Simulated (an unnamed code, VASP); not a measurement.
# BeGa23O36: VASP beside the unnamed code

Wanted: the spread between two codes on one cell, functional and k mesh. The structure shown is the end of the VASP relaxation below.

Program: the unnamed code. Level of theory: plane waves, with VASP 6.6.1 beside it; single point at PBEsol. Results are calculated unless marked as measured.

### Step 1. Set-up

The cell holds 60 atoms: 1 Be, 23 Ga and 36 O. Cell: a = 7.594 Å, b = 22.783 Å, c = 12.349 Å, α = 50.9°, β = 50.9°, γ = 23.3°. It derives from Ga2O3. Nearest the centre at fractional (0.342, 0.114, 0.999): Be1 at 0.47 Å, O25 at 1.83 Å, O51 at 1.85 Å, O54 at 1.86 Å, O43 at 2.00 Å, O42 at 2.20 Å, O39 at 2.21 Å, Ga2 at 3.02 Å. The cell carries charge −1.

### Step 2. VASP: relaxation, PBEsol

This run makes the geometry at which the two programs are then compared.

Lines of VASP's logs that name or quote its potential files are left out.

INCAR reads:

```
SYSTEM = BeGa23O36
PREC = Normal
ENCUT = 400
EDIFF = 1E-05
NELM = 120
ISMEAR = 0
SIGMA = 0.05
LREAL = Auto
ALGO = Fast
GGA = PS
NELECT = 288
LORBIT = 11
LWAVE = True
LCHARG = .FALSE.
KPAR = 4
NCORE = 2
IBRION = 2
NSW = 50
ISIF = 2
EDIFFG = -0.03
POTIM = 0.4
MAXMIX = 40
ISYM = 0
```

POSCAR reads:

```
BeGa23O36
1.0
    4.7791884538      1.5354041826      5.6989087696
   14.3375653614     -4.6062125478     17.0967263088
   12.3492581470      0.0000000000      0.0128705692
Be Ga O
1 23 36
Direct
    0.3505733300      0.1115066200      0.9992244300
    0.3416770500      0.4472256800      0.9990579400
    0.8416770500      0.2805590200      0.4990579400
    0.3416770500      0.7805590200      0.9990579400
    0.8416770500      0.6138923500      0.4990579400
    0.8416770500      0.9472256800      0.4990579400
    0.1583229500      0.0527743200      0.5009420600
    0.1583229500      0.3861076500      0.5009420600
    0.6583229500      0.2194409800      0.0009420600
    0.1583229500      0.7194409800      0.5009420600
    0.6583229500      0.5527743200      0.0009420600
    0.6663820100      0.8845820600      0.0045568900
    0.1015821200      0.0338607100      0.8067858500
    0.1015821200      0.3671940400      0.8067858500
    0.6015821200      0.2005273700      0.3067858500
    0.1015821200      0.7005273700      0.8067858500
    0.6015821200      0.5338607100      0.3067858500
    0.6015821200      0.8671940400      0.3067858500
    0.3903537900      0.1370984200      0.6934871400
    0.3984178800      0.4661392900      0.6932141500
    0.8984178800      0.2994726300      0.1932141500
    0.3984178800      0.7994726300      0.6932141500
    0.8984178800      0.6328059600      0.1932141500
    0.8984178800      0.9661392900      0.1932141500
    0.3801894400      0.1218304900      0.1286656700
    0.3721705500      0.4573901800      0.1311538800
    0.8721705500      0.2907235200      0.6311538800
    0.3721705500      0.7907235200      0.1311538800
    0.8721705500      0.6240568500      0.6311538800
    0.8721705500      0.9573901800      0.6311538800
    0.1278294500      0.0426098200      0.3688461200
    0.1278294500      0.3759431500      0.3688461200
    0.6278294500      0.2092764800      0.8688461200
    0.1278294500      0.7092764800      0.3688461200
    0.6278294500      0.5426098200      0.8688461200
    0.6278294500      0.8759431500      0.8688461200
    0.2199154700      0.0733051600      0.6068594000
    0.2199154700      0.4066384900      0.6068594000
    0.7199154700      0.2399718200      0.1068594000
    0.2199154700      0.7399718200      0.6068594000
    0.7199154700      0.5733051600      0.1068594000
    0.7421684200      0.8974618300      0.1104002100
    0.2836270600      0.0907064300      0.8918138800
    0.2800845300      0.4266948400      0.8931406000
    0.7800845300      0.2600281800      0.3931406000
    0.2800845300      0.7600281800      0.8931406000
    0.7800845300      0.5933615100      0.3931406000
    0.7800845300      0.9266948400      0.3931406000
    0.4440264000      0.1480088000      0.3880687000
    0.4440264000      0.4813421300      0.3880687000
    0.9354737900      0.3156700600      0.8922482800
    0.4440264000      0.8146754700      0.3880687000
    0.9440264000      0.6480088000      0.8880687000
    0.9440264000      0.9813421300      0.8880687000
    0.0559736000      0.0186578700      0.1119313000
    0.0559736000      0.3519912000      0.1119313000
    0.5559736000      0.1853245300      0.6119313000
    0.0559736000      0.6853245300      0.1119313000
    0.5559736000      0.5186578700      0.6119313000
    0.5559736000      0.8519912000      0.6119313000
```

KPOINTS reads:

```
Automatic mesh
0
Gamma
4 2 1
0 0 0
```

Potentials, in the order of the species: Be, Ga and O (PBE family, release 64).

On the command line:

```bash
> mpirun -np 8 vasp_std
```

Numbers of over 12 decimals in the logs are rounded to 6 here.

Output:

```text
[banner, memory and clock lines left out]
running    8 mpi-ranks, on    1 nodes
[...]
|                                                                             |
|               ----> ADVICE to this user running VASP <----                  |
|                                                                             |
|     You enforced a specific xc type in the INCAR file but a different       |
|     [... a line on the potential file left out ...]
|     I HOPE YOU KNOW WHAT YOU ARE DOING!                                     |
|                                                                             |

 LDA part: xc-table for (Slater+PW92), standard interpolation
 POSCAR, INCAR and KPOINTS ok, starting setup
[...]
entering main loop
       N       E                     dE             d eps       ncg     rms          rms(c)
DAV:   1     0.155203009832E+04    0.15520E+04   -0.12856E+05  2100   0.125E+03
DAV:   2    -0.299201840770E+03   -0.18512E+04   -0.17999E+04  2526   0.304E+02
[...]
1 F= -.38133531E+03 E0= -.38133531E+03  d E =-.381335E+03
[... from here on, the cycles between the ionic steps are left out ...]
   2 F= -.38163245E+03 E0= -.38163245E+03  d E =-.297137E+00
   3 F= -.38163796E+03 E0= -.38163796E+03  d E =-.302648E+00
  22 F= -.38208410E+03 E0= -.38208410E+03  d E =-.238869E-02
  23 F= -.38208422E+03 E0= -.38208422E+03  d E =-.250593E-02
  24 F= -.38208600E+03 E0= -.38208600E+03  d E =-.177626E-02
  25 F= -.38208600E+03 E0= -.38208600E+03  d E =-.178006E-02
  26 F= -.38208715E+03 E0= -.38208715E+03  d E =-.114887E-02
  27 F= -.38208715E+03 E0= -.38208715E+03  d E =-.114851E-02
  28 F= -.38208817E+03 E0= -.38208817E+03  d E =-.102113E-02
  29 F= -.38208822E+03 E0= -.38208822E+03  d E =-.107289E-02
  30 F= -.38208911E+03 E0= -.38208911E+03  d E =-.889477E-03
  31 F= -.38208914E+03 E0= -.38208914E+03  d E =-.916112E-03
  32 F= -.38208994E+03 E0= -.38208994E+03  d E =-.800612E-03
  33 F= -.38208998E+03 E0= -.38208998E+03  d E =-.839437E-03
  34 F= -.38209064E+03 E0= -.38209064E+03  d E =-.658162E-03
 trial-energy change:   -0.000658  1 .order   -0.000586   -0.001069   -0.000103
 step:   1.5078(harm=  1.5563)  dis= 0.00778  next Energy=  -382.090641 (dE=-0.662E-03)
 reached required accuracy - stopping structural energy minimisation
 writing wavefunctions
```

Parts of OUTCAR (step 2):

```text
  Total      -15.1314913    -17.7998348    -15.4813107     -0.0772667     -0.0879303      0.2783829
  in kB      -37.4253195    -44.0250397    -38.2905419     -0.1911068     -0.2174816      0.6885355
  external PRESSURE =     -39.9136337 kB  Pullay stress =       0.0000000 kB

 POSITION                                       TOTAL-FORCE (eV/Angst)
 -----------------------------------------------------------------------------------
     15.74744      0.00714      4.35157         0.003340     -0.006825      0.012808
      8.02942     -1.48510      9.56321         0.020499      0.004869     -0.001584
     14.20420      0.00706      9.60588        -0.005346      0.004245     -0.005769
     12.80632     -3.12091     15.26150        -0.004233     -0.001954      0.018300
     18.98267     -1.53159     15.29790         0.000232     -0.006107     -0.004294
     23.76383     -3.07510     21.00034         0.007184     -0.005598     -0.011336
      7.69746     -0.00366      1.80538         0.001491      0.005285     -0.009973
     12.48327     -1.52888      7.50419         0.006113     -0.010298      0.006634
      6.34565      0.03622      7.53495        -0.002226      0.011846      0.015051
     17.27021     -3.07041     13.20511        -0.010851      0.001110      0.007168
     11.07466     -1.52904     13.19996         0.007248     -0.004400     -0.004578
     15.89909     -3.10270     18.92995        -0.016368      0.002177      0.005152
     10.95231     -0.00181      1.16510         0.004730     -0.001420      0.016126
     15.72916     -1.51855      6.86080        -0.013346     -0.013723      0.011249
[...]
-----------------------------------------------------------------------------------
    total drift:                                0.031101      0.046633      0.001184

  FREE ENERGIE OF THE ION-ELECTRON SYSTEM (eV)
  ---------------------------------------------------
  free  energy   TOTEN  =      -382.0906367860 eV

  energy  without entropy=     -382.0906367860  energy(sigma->0) =     -382.09063679

 reached required accuracy - stopping structural energy minimisation

[... 3 further parts left out ...]
[key lines of the parts left out:]
E-fermi :   1.8517
```

The cell is charged against a uniform background. The gap is read on the k-mesh alone, so it is an upper bound where the band edges lie off the mesh. The PAW data sets were made with PBE, which is usual practice but a small mismatch for other functionals. The data set Ga keeps the semicore shell frozen, which is cheaper and a little less accurate.

(Part 1 of 2 ends here.)

[Lines on the potential files, build, host, timing and source positions are cut from VASP's logs without a mark.]

[Logs are printed without paths, hosts, clocks, repeated set-up lines and the standing remarks that a program may print on its own settings, such as how far it seeks lower states.]

[Hosts, paths, dates, database ids (printed as entryN), source tags and the programs' standing remarks are cut or masked in the printed files.]
